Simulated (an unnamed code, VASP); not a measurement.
# Cross-check of Cu3SbSe4 between VASP and the unnamed code

One calculation is typed for both programs; each brings its own data sets. How far apart do they land? The cell is taken from a series of runs on this material, whose earlier steps may have relaxed, scaled, displaced or heated it; both programs get it as it stands.

Calculated with the unnamed code; plane waves, with VASP 6.6.1 beside it; BLYP with D3(BJ).

### 1. Set-up

Symmetry: I-42m, No. 121, tetragonal system. Conventional cell: a = 5.661 Å, b = 5.661 Å, c = 11.280 Å, α = 90.00°, β = 90.00°, γ = 90.00°. Nearest to Cu lie 4 Se at 2.44 Å. Nearest to Cu lie 4 Se at 2.41 Å. Nearest to Sb lie 4 Se at 2.54 Å. Se has 3 Cu at 2.41 to 2.44 Å and 1 Sb at 2.54 Å nearest. Farther neighbours and most contacts between anions are not listed.

As a file:

```
Cu Sb Se
1.0
    -2.83045    2.83045    5.64000
     2.83045   -2.83045    5.64000
     2.83045    2.83045   -5.64000
Cu Sb Se
3 1 4
Direct
  0.50000 0.50000 0.00000
  0.75000 0.25000 0.50000
  0.25000 0.75000 0.50000
  0.00000 0.00000 0.00000
  0.61081 0.61081 0.48420
  0.38919 0.87339 0.00000
  0.12661 0.12661 0.51580
  0.87339 0.38919 0.00000
```

### 2. VASP: relaxation of cell and atoms, BLYP with D3(BJ)

The relaxed volume is the usual yardstick between codes: in a stiff, nearly cubic crystal its relative difference is about their pressure difference at one cell divided by the bulk modulus.

Lines of VASP's logs that name or quote its potential files are left out.

INCAR

```
SYSTEM = Cu3SbSe4
PREC = Accurate
ENCUT = 600
EDIFF = 1E-07
NELM = 120
ISMEAR = 0
SIGMA = 0.1
LREAL = .FALSE.
ALGO = Normal
GGA = B5
ALDAX = 1
AGGAX = 1
AGGAC = 1
ALDAC = 0
IVDW = 12
VDW_S6 = 1
VDW_S8 = 2.6996
VDW_A1 = 0.4298
VDW_A2 = 4.2359
NBANDS = 39
LASPH = .TRUE.
LORBIT = 11
LWAVE = .FALSE.
LCHARG = .FALSE.
ISIF = 3
IBRION = 2
NSW = 80
EDIFFG = -0.005
GGA_COMPAT = .FALSE.
NELMIN = 4
KPAR = 2
```

POSCAR

```
Cu3SbSe4
1.0
   -2.8304500000      2.8304500000      5.6400000000
    2.8304500000     -2.8304500000      5.6400000000
    2.8304500000      2.8304500000     -5.6400000000
Cu Sb Se
3 1 4
Direct
    0.5000000000      0.5000000000      0.0000000000
    0.7500000000      0.2500000000      0.5000000000
    0.2500000000      0.7500000000      0.5000000000
    0.0000000000      0.0000000000      0.0000000000
    0.6108100372      0.6108100372      0.4842000389
    0.3891899628      0.8733900017      0.0000000000
    0.1266099983      0.1266099983      0.5157999611
    0.8733900017      0.3891899628      0.0000000000
```

KPOINTS

```
Automatic mesh
0
Gamma
8 8 8
0 0 0
```

Potentials, in the order of the species: Cu, Sb and Se (PBE family, release 64).

The run is started by

```console
> mpirun -np 2 vasp_std
```

Numbers of over 12 decimals in the logs are rounded to 6 here.

Output:

```text
[banner, memory and clock lines left out]
running    2 mpi-ranks, on    1 nodes
 distrk:  each k-point on    1 cores,    2 groups
 distr:  one band on    1 cores,    1 groups

 POSCAR found type information on POSCAR CuSbSe
 POSCAR found :  3 types and       8 ions
|                                                                             |
|               ----> ADVICE to this user running VASP <----                  |
|                                                                             |
|     You enforced a specific xc type in the INCAR file but a different       |
|     [... a line on the potential file left out ...]
|     I HOPE YOU KNOW WHAT YOU ARE DOING!                                     |
|                                                                             |

 LDA part: xc-table for (Slater(with rela. corr.)+VWN5), standard interpolation
 POSCAR, INCAR and KPOINTS ok, starting setup
 FFT: planning ... GRIDC
 FFT: planning ... GRID_SOFT
 FFT: planning ... GRID
 WAVECAR not read
 entering main loop
       N       E                     dE             d eps       ncg     rms          rms(c)
DAV:   1     0.573064596229E+03    0.57306E+03   -0.27385E+04  4602   0.190E+03
DAV:   2     0.518425276015E+02   -0.52122E+03   -0.50404E+03  4630   0.410E+02
DAV:   3    -0.235504113393E+02   -0.75393E+02   -0.72638E+02  6494   0.176E+02
DAV:   4    -0.284563567984E+02   -0.49059E+01   -0.48555E+01  6918   0.457E+01
DAV:   5    -0.285489193655E+02   -0.92563E-01   -0.92453E-01  6610   0.628E+00    0.142E+01
DAV:   6    -0.289549147245E+02   -0.40600E+00   -0.46724E+01  6731   0.127E+02    0.111E+01
DAV:   7    -0.259073288540E+02    0.30476E+01   -0.11513E+01  5894   0.913E+01    0.438E+00
DAV:   8    -0.261111402343E+02   -0.20381E+00   -0.43170E+00  7493   0.256E+01    0.327E+00
DAV:   9    -0.259860518513E+02    0.12509E+00   -0.94815E-01  6673   0.202E+01    0.763E-01
DAV:  10    -0.259860943421E+02   -0.42491E-04   -0.84512E-02  6865   0.748E+00    0.462E-01
DAV:  11    -0.259859836496E+02    0.11069E-03   -0.18014E-02  6664   0.468E+00    0.344E-01
DAV:  12    -0.259854625944E+02    0.52106E-03   -0.93109E-03  6951   0.230E+00    0.118E-01
DAV:  13    -0.259853490843E+02    0.11351E-03   -0.13704E-03  7253   0.637E-01    0.468E-02
DAV:  14    -0.259853382522E+02    0.10832E-04   -0.40817E-04  6917   0.375E-01    0.199E-02
DAV:  15    -0.259853424583E+02   -0.42061E-05   -0.10212E-04  7122   0.189E-01    0.103E-02
DAV:  16    -0.259853422267E+02    0.23163E-06   -0.19947E-05  5888   0.104E-01    0.634E-03
DAV:  17    -0.259853414432E+02    0.78350E-06   -0.36140E-06  6690   0.486E-02    0.913E-04
DAV:  18    -0.259853414278E+02    0.15399E-07   -0.73477E-07  6077   0.112E-02
   1 F= -.32786039E+02 E0= -.32782162E+02  d E =-.327860E+02
[...]
2 F= -.32872414E+02 E0= -.32867168E+02  d E =-.863749E-01
[...]
3 F= -.32904163E+02 E0= -.32898063E+02  d E =-.118124E+00
[...]
4 F= -.32922953E+02 E0= -.32917169E+02  d E =-.187898E-01
[...]
5 F= -.32925185E+02 E0= -.32919313E+02  d E =-.210222E-01
[...]
6 F= -.32925870E+02 E0= -.32920013E+02  d E =-.684582E-03
 trial-energy change:   -0.000685  1 .order   -0.000679   -0.000978   -0.000381
 step:   1.8561(harm=  1.9127)  dis= 0.00494  next Energy=   -32.925983 (dE=-0.798E-03)
 bond charge predicted
       N       E                     dE             d eps       ncg     rms          rms(c)
DAV:   1    -0.261103558095E+02   -0.12811E-02   -0.16732E-02  5102   0.677E-01    0.691E-02
DAV:   2    -0.261104852683E+02   -0.12946E-03   -0.18828E-03  7284   0.630E-01    0.389E-02
DAV:   3    -0.261104663437E+02    0.18925E-04   -0.31639E-04  6649   0.569E-01    0.244E-02
DAV:   4    -0.261104621146E+02    0.42291E-05   -0.30610E-05  7106   0.157E-01    0.144E-02
DAV:   5    -0.261104611999E+02    0.91470E-06   -0.11666E-05  7174   0.996E-02    0.101E-02
DAV:   6    -0.261104599959E+02    0.12040E-05   -0.60055E-06  6497   0.816E-02    0.233E-03
DAV:   7    -0.261104600203E+02   -0.24494E-07   -0.15666E-06  6662   0.203E-02    0.153E-03
DAV:   8    -0.261104599853E+02    0.35066E-07   -0.11322E-07  3008   0.782E-03
   7 F= -.32925996E+02 E0= -.32920148E+02  d E =-.810431E-03
 curvature:  -0.97 expect dE=-0.347E-05 dE for cont linesearch -0.883E-06
 trial: gam=-0.03414 g(F)=  0.119E-05 g(S)=  0.238E-05 ort = 0.279E-04 (trialstep = 0.130E+01)
 search vector abs. value=  0.266E-05
 reached required accuracy - stopping structural energy minimisation
```

From OUTCAR (step 2):

```text
ion  position               nearest neighbor table
   1  0.500  0.500  0.000-   5 2.44   6 2.44   7 2.44   8 2.44
   2  0.750  0.250  0.500-   8 2.41   7 2.41   5 2.41   6 2.41
   3  0.250  0.750  0.500-   6 2.41   5 2.41   7 2.41   8 2.41
   4  0.000  0.000  0.000-   7 2.54   6 2.54   8 2.54   5 2.54
   5  0.611  0.611  0.484-   2 2.41   3 2.41   1 2.44   4 2.54
   6  0.389  0.873  0.000-   3 2.41   2 2.41   1 2.44   4 2.54
   7  0.127  0.127  0.516-   2 2.41   3 2.41   1 2.44   4 2.54
   8  0.873  0.389  0.000-   2 2.41   3 2.41   1 2.44   4 2.54

  LATTYP: Found a body centered tetragonal cell.
 ALAT       =     5.6609000000
 C/A-ratio  =     1.9926160151

 Subroutine GETGRP returns: Found  8 space group operations
 (whereof  8 operations were pure point group operations)

The static configuration has the point symmetry D_2d.

 Found     59 irreducible k-points:

   k-points           NKPTS =     59   k-points in BZ     NKDIM =     59   number of bands    NBANDS=     39

   dimension x,y,z NGX =    56 NGY =   56 NGZ =   56
   dimension x,y,z NGXF=   112 NGYF=  112 NGZF=  112

   ENCUT  =  600.0 eV  44.10 Ry    6.64 a.u.  13.81 13.81 13.81*2*pi/ulx,y,z

   NELECT =      62.0000    total number of electrons

 k-points in reciprocal lattice and weights: Automatic mesh
   0.00000000  0.00000000  0.00000000       0.002
   0.12500000  0.00000000 -0.00000000       0.016
   0.25000000  0.00000000 -0.00000000       0.016
   0.37500000  0.00000000 -0.00000000       0.016
   0.50000000  0.00000000 -0.00000000       0.008
   0.12500000  0.12500000 -0.00000000       0.016
   0.25000000  0.12500000 -0.00000000       0.031
   0.37500000  0.12500000 -0.00000000       0.031
   0.50000000  0.12500000 -0.00000000       0.031
[...]
-0.37500000 -0.37500000  0.37500000       0.004
   0.50000000  0.50000000  0.50000000       0.002

 Edisp (eV)   -6.81680

 average (electrostatic) potential at core
       1 -66.2303       2 -66.1985       3 -66.1985       4 -89.4513       5 -54.1090
       6 -54.1090       7 -54.1090       8 -54.1090

 E-fermi :   4.7600

 k-point     1 :       0.0000    0.0000    0.0000
  band No.  band energies     occupation
    ...
     25       2.8086      2.00000
     26       2.8689      2.00000
     27       2.8689      2.00000
     28       3.1828      2.00000
     29       4.2036      2.00000
     30       4.9964      0.00083
     31       5.0073      0.00047
     32       5.0073      0.00047
     33       5.9950      0.00000
     34       7.1722      0.00000
    ...

 k-point     2 :       0.1250    0.0000   -0.0000
  band No.  band energies     occupation
    ...
     25       2.8308      2.00000
     26       2.8463      2.00000
     27       2.8894      2.00000
     28       3.2995      2.00000
     29       3.9824      2.00000
     30       4.8161      0.42784
     31       4.8885      0.06925
     32       5.1144      0.00000
     33       6.2041      0.00000
     34       7.0676      0.00000
    ...

 k-point     3 :       0.2500    0.0000   -0.0000
  band No.  band energies     occupation
    ...
     27       3.0822      2.00000
     28       3.5080      2.00000
     29       3.6239      2.00000
     30       4.3583      2.00000
     31       4.6532      1.86917
     32       5.2791      0.00000
     33       6.6744      0.00000
     34       6.8957      0.00000
     35       7.0185      0.00000
     36       8.4372      0.00000
    ...

 Edisp (eV)   -6.81554

  Total       0.00615     0.00615     0.01785     0.00000     0.00000     0.00000
  in kB       0.05461     0.05461     0.15847     0.00000     0.00000     0.00000
  external pressure =        0.09 kB  Pullay stress =        0.00 kB

  energy-cutoff  :      600.00
  volume of cell :      180.51
      direct lattice vectors                 reciprocal lattice vectors
    -2.830399502  2.830399502  5.633093757     0.000000000  0.176653508  0.088761171
     2.830399502 -2.830399502  5.633093757     0.176653508  0.000000000  0.088761171
     2.830399502  2.830399502 -5.633093757     0.176653508  0.176653508  0.000000000

 POSITION                                       TOTAL-FORCE (eV/Angst)
 -----------------------------------------------------------------------------------
      0.00000      0.00000      5.63309        -0.000000     -0.000000      0.000000
     -0.00000      2.83040      2.81655        -0.000000     -0.000000      0.000000
      2.83040     -0.00000      2.81655        -0.000000     -0.000000      0.000000
      0.00000      0.00000      0.00000        -0.000000     -0.000000      0.000000
      1.30795      1.30795      4.11592        -0.000277     -0.000277      0.002453
      1.30795     -1.30795      7.15027        -0.000277      0.000277     -0.002453
      1.52245      1.52245     -1.51717         0.000277      0.000277      0.002453
     -1.30795      1.30795      7.15027         0.000277     -0.000277     -0.002453
 -----------------------------------------------------------------------------------
    total drift:                                0.000004      0.000004      0.000004

  FREE ENERGIE OF THE ION-ELECTRON SYSTEM (eV)
  ---------------------------------------------------
  free  energy   TOTEN  =       -32.9259955993 eV

  energy  without entropy=      -32.9142998504  energy(sigma->0) =      -32.92014772

 reached required accuracy - stopping structural energy minimisation

 total charge
# of ion       s       p       d       tot
------------------------------------------
    1        0.401   0.364   9.249  10.015
    2        0.400   0.370   9.249  10.018
    3        0.400   0.370   9.249  10.018
    4        1.237   1.070   0.062   2.369
    5        1.474   2.346   0.055   3.874
    6        1.474   2.346   0.055   3.874
    7        1.474   2.346   0.055   3.874
    8        1.474   2.346   0.055   3.874
--------------------------------------------------
tot          8.333  11.558  28.026  47.917

[... 3 further parts left out ...]
```

CONTCAR:

```
Cu3SbSe4
   1.00000000000000
    -2.8303995022593988    2.8303995022593988    5.6330937568956836
     2.8303995022593988   -2.8303995022593988    5.6330937568956836
     2.8303995022593988    2.8303995022593988   -5.6330937568956836
  Cu              Sb              Se
     3     1     4
Direct
     0.5000000000000000    0.5000000000000000    0.0000000000000000
     0.7500000000000000    0.2500000000000000    0.5000000000000000
     0.2500000000000000    0.7500000000000000    0.5000000000000000
     0.0000000000000000    0.0000000000000000    0.0000000000000000
     0.5963884108914677    0.5963884108914677    0.4621090563712436
     0.4036115891085323    0.8657206454797759    0.0000000000000000
     0.1342793545202240    0.1342793545202240    0.5378909436287563
     0.8657206454797759    0.4036115891085323    0.0000000000000000
```

This run has no spin polarisation, so a moment on Cu, if there is one, isn't seen. The run keeps the 8 symmetry operations of its start, so it cannot find a distortion of lower symmetry.

(Part 1 of 2 ends here.)

[Lines on the potential files, build, host, timing and source positions are cut from VASP's logs without a mark.]

[Logs are printed without paths, hosts, clocks, repeated set-up lines and the standing remarks that a program may print on its own settings, such as how far it seeks lower states.]

[Hosts, paths, dates, database ids (printed as entryN), source tags and the programs' standing remarks are cut or masked in the printed files.]

[VASP runs that did not converge can be left out without a line of their own.]
